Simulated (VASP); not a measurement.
InPt3: electric field gradients with PBEsol

InPt3:

```
In Pt
1.0
     4.01441    0.00000    0.00000
     0.00000    4.01441    0.00000
     0.00000    0.00000    4.01441
In Pt
1 3
Direct
  0.00000 0.00000 0.00000
  0.50000 0.50000 0.00000
  0.00000 0.50000 0.50000
  0.50000 0.00000 0.50000
```

```json
{
 "Program": "VASP 6.6.1",
 "Task": "electric field gradients",
 "Functional": "PBEsol",
 "Potentials or basis": "VASP PAW PBE potentials, release 64 (In_d, Pt)",
 "Cutoff": "520 eV",
 "k mesh": "10 × 10 × 10",
 "Occupations": "fermi-dirac, width 0.05 eV",
 "Spin": "no spin polarisation",
 "Dipole correction": "no",
 "Further INCAR settings": "ALGO = Normal; EDIFF = 1e-08; NBANDS = 30"
}
```

| Property | Result |
| --- | --- |
| Pressure | -3.7 GPa |
| Band gap on the k mesh | zero (an odd number of electrons rules out a gap without spin polarisation) |
| Largest electric field gradient by atom | In +0.0; Pt -87.7 V/Å² |

Levels at points of the mesh, in eV from the Fermi level:
```csv
k point,band 19,band 20,band 21,band 22,band 23,band 24,band 25,band 26
"(0.00, 0.00, 0.00)",0.34,0.34,0.34,0.49,0.49,0.49,5.54,6.90
"(0.50, 0.00, 0.00)",-1.97,-1.84,-0.71,0.50,3.96,5.73,5.73,6.24
"(0.50, 0.50, 0.00)",-1.74,-1.55,-1.51,-0.51,1.47,1.47,7.11,8.90
"(0.50, 0.50, 0.50)",-1.47,-1.47,-0.28,0.08,0.08,0.08,3.10,4.17
```

Electric field gradients, principal values (V/Å²):
| atom | least | middle | greatest (by size) |
| --- | --- | --- | --- |
| 1 In | 0.000 | 0.000 | 0.000 |
| 2 Pt | 43.862 | 43.862 | -87.725 |
| 3 Pt | 43.862 | 43.862 | -87.725 |
| 4 Pt | 43.862 | 43.862 | -87.725 |

It took 45 s on 1 thread of Intel(R) Xeon(R) 6975P-C (Granite Rapids), on a shared host, peak memory 0.23 GiB.

Caveat: the cell stands under tension; without QUAD_EFG the Cq values of the log hold for a quadrupole moment of 1 mb, not for the nuclei; the PAW data sets were made with another functional, which shifts forces and pressure a little; spin-orbit coupling is left out, which moves the levels of the heavy elements.
